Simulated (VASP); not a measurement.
# Li2Ga (Cmcm) in VASP: further runs, part 2 of 2

VASP 6.6.1. The steps go on from the part before.

**3. Single point, r2SCAN**

This run uses another cell than the first one, of 12.93 Å³/atom.

POSCAR reads:

```
Li2Ga
1.0
    2.1127254692     -4.4466909466      0.0000000000
    2.1127254692      4.4466909466      0.0000000000
    0.0000000000      0.0000000000      4.1278634460
Li Ga
4 2
Direct
    0.5911669505      0.4088330495      0.7500000000
    0.4088330495      0.5911669505      0.2500000000
    0.2414427623      0.7585572377      0.7500000000
    0.7585572377      0.2414427623      0.2500000000
    0.9202305745      0.0797694255      0.7500000000
    0.0797694255      0.9202305745      0.2500000000
```

INCAR.step1 reads:

```
SYSTEM = Li2Ga
PREC = Accurate
ENCUT = 520
ISMEAR = 0
SIGMA = 0.1
LREAL = .FALSE.
LASPH = .TRUE.
NELM = 80
NBANDS = 28
GGA = PE
ALGO = Normal
EDIFF = 1E-4
LWAVE = .TRUE.
LCHARG = .FALSE.
```

INCAR.step2 reads:

```
SYSTEM = Li2Ga
PREC = Accurate
ENCUT = 520
EDIFF = 1E-7
ISMEAR = 0
SIGMA = 0.1
LREAL = .FALSE.
LASPH = .TRUE.
NELM = 80
ALGO = Normal
ISIF = 2
LWAVE = .FALSE.
LCHARG = .TRUE.
METAGGA = R2SCAN
LMIXTAU = .TRUE.
LELF = .TRUE.
LVHAR = .TRUE.
NBANDS = 28
ISTART = 1
```

KPOINTS reads:

```
regular mesh
0
G
  10 10 10
  0 0 0
```

Potentials or basis: VASP PAW PBE potentials, release 64 (Li_sv, Ga_d).

Run with:

```sh
$ cat potpaw_PBE.64/Li_sv/POTCAR potpaw_PBE.64/Ga_d/POTCAR > POTCAR
$ cp INCAR.step1 INCAR
$ mpirun -np 1 vasp_std > vasp.out
$ cp INCAR.step2 INCAR
$ mpirun -np 1 vasp_std > vasp.out
```

OUTCAR:

```text
SYSTEM = Li2Ga
   PREC = Accurate
   ENCUT = 520
   EDIFF = 1E-7
   ISMEAR = 0
   LREAL = .FALSE.
   LASPH = .TRUE.
   NELM = 80
   ISIF = 2
   METAGGA = R2SCAN
   ISTART = 1

 ion  position               nearest neighbor table
   1  0.591  0.409  0.750-   3 2.50   3 2.50   4 2.54   4 2.54   5 2.60   5 2.60
   2  0.409  0.591  0.250-   4 2.50   4 2.50   3 2.54   3 2.54   6 2.60   6 2.60
   3  0.241  0.759  0.750-   1 2.50   1 2.50   6 2.52   6 2.52   2 2.54   2 2.54   5 2.64   5 2.64

   4  0.759  0.241  0.250-   2 2.50   2 2.50   5 2.52   5 2.52   1 2.54   1 2.54   6 2.64   6 2.64

   5  0.920  0.080  0.750-   6 2.50   6 2.50   4 2.52   4 2.52   1 2.60   1 2.60   3 2.64   3 2.64

   6  0.080  0.920  0.250-   5 2.50   5 2.50   3 2.52   3 2.52   2 2.60   2 2.60   4 2.64   4 2.64

  LATTYP: Found a base centered orthorhombic cell.
 ALAT       =     4.2254509384
 B/A-ratio  =     2.1047178213
 C/A-ratio  =     0.9769048336

  Lattice vectors:

 A1 = (   2.1127254692,  -4.4466909466,   0.0000000000)
 A2 = (   2.1127254692,   4.4466909466,   0.0000000000)
[... 190 lines left out ...]
 cond. band min:       4.1164989426   @ k =   0.1000   0.1000   0.5000
 fundamental gap:      0.0203327058
 Fermi energy:         4.0993370456

 k-point     1 :       0.0000    0.0000    0.0000
  band No.  band energies     occupation
      1     -43.4884      2.00000
      2     -43.4466      2.00000
      3     -43.2311      2.00000
      4     -43.2189      2.00000
      5     -10.9656      2.00000
      6     -10.8904      2.00000
[... 733 lines left out ...]
     27      12.8000      0.00000
     28      14.7000      0.00000

 [... further k-points ...]

------------------------ aborting loop because EDIFF is reached ----------------------------------------

  FORCE on cell =-STRESS in cart. coord.  units (eV):
  Direction    XX          YY          ZZ          XY          YZ          ZX
  --------------------------------------------------------------------------------------
  -------------------------------------------------------------------------------------
  Total        3.6620241      3.7710948      3.8785500      0.0000000      0.0000000      0.0000000
  in kB       75.6478262     77.9009400     80.1206841      0.0000000      0.0000000      0.0000000
  external PRESSURE =      77.8898168 kB  Pullay stress =       0.0000000 kB

 VOLUME and BASIS-vectors are now :
 -----------------------------------------------------------------------------
  energy-cutoff  :      520.00
  volume of cell :       77.56
      direct lattice vectors                 reciprocal lattice vectors
     2.112725469 -4.446690947  0.000000000     0.236661131 -0.112443164  0.000000000
     2.112725469  4.446690947  0.000000000     0.236661131  0.112443164  0.000000000
     0.000000000  0.000000000  4.127863446     0.000000000  0.000000000  0.242256076

 POSITION                                       TOTAL-FORCE (eV/Angst)
 -----------------------------------------------------------------------------------
      2.11273     -0.81078      3.09590         0.000000     -0.006306      0.000000
      2.11273      0.81078      1.03197         0.000000      0.006306      0.000000
      2.11273      2.29945      3.09590         0.000000      0.027580      0.000000
      2.11273     -2.29945      1.03197         0.000000     -0.027580      0.000000
      2.11273     -3.73727      3.09590         0.000000      0.001087     -0.000000
      2.11273      3.73727      1.03197         0.000000     -0.001087      0.000000
 -----------------------------------------------------------------------------------
    total drift:                                0.000000      0.000000     -0.000000

  FREE ENERGIE OF THE ION-ELECTRON SYSTEM (eV)
  ---------------------------------------------------
  free  energy   TOTEN  =       -34.1434199984 eV

  energy  without entropy=      -34.1378705866  energy(sigma->0) =      -34.14064529
```

OSZICAR.step1:

```text
N       E                     dE             d eps       ncg     rms          rms(c)
DAV:   1     0.256375293144E+03    0.25638E+03   -0.18039E+04 10588   0.204E+03
DAV:   2     0.256818851651E+02   -0.23069E+03   -0.22375E+03 10792   0.475E+02
DAV:   3    -0.991876527565E+01   -0.35601E+02   -0.35268E+02 15260   0.126E+02
DAV:   4    -0.147873146773E+02   -0.48685E+01   -0.47866E+01 18036   0.388E+01
DAV:   5    -0.151258631362E+02   -0.33855E+00   -0.33829E+00 14320   0.811E+00    0.258E+00
DAV:   6    -0.149316865593E+02    0.19418E+00   -0.54756E-01 14824   0.890E+00    0.118E+00
DAV:   7    -0.149075052154E+02    0.24181E-01   -0.61931E-02 16596   0.202E+00    0.422E-01
DAV:   8    -0.149034551098E+02    0.40501E-02   -0.11625E-02 17096   0.865E-01    0.823E-02
DAV:   9    -0.149035227769E+02   -0.67667E-04   -0.14625E-03 16404   0.266E-01    0.476E-02
DAV:  10    -0.149035120347E+02    0.10742E-04   -0.88387E-05  9220   0.827E-02
   1 F= -.14903512E+02 E0= -.14900371E+02  d E =-.628295E-02
```

It took 41 min on 1 thread of AMD EPYC (Zen 3), shared host; peak memory 0.43 GiB.

What came out:

| Item | Value |
| --- | --- |
| Free energy | -34.1434 eV |
| Largest force | 0.028 eV/Å |
| Band gap on the k mesh | zero (bands 19 and 20 overlap by 3.81 eV) |

Forces on the atoms (eV/Å):
```
Li   0.000 -0.006  0.000
Li   0.000  0.006  0.000
Li   0.000  0.028  0.000
Li   0.000 -0.028  0.000
Ga   0.000  0.001  0.000
Ga   0.000 -0.001  0.000
```

Caveat: the cutoff is under 1.25 times the usual one of these potentials, so pressure, stress and relaxed cells hold a basis-set (Pulay) error; the PAW data sets were made with another functional, which shifts forces and pressure a little.

The gap in the log of VASP goes by the Fermi energy; the results here count the filled bands.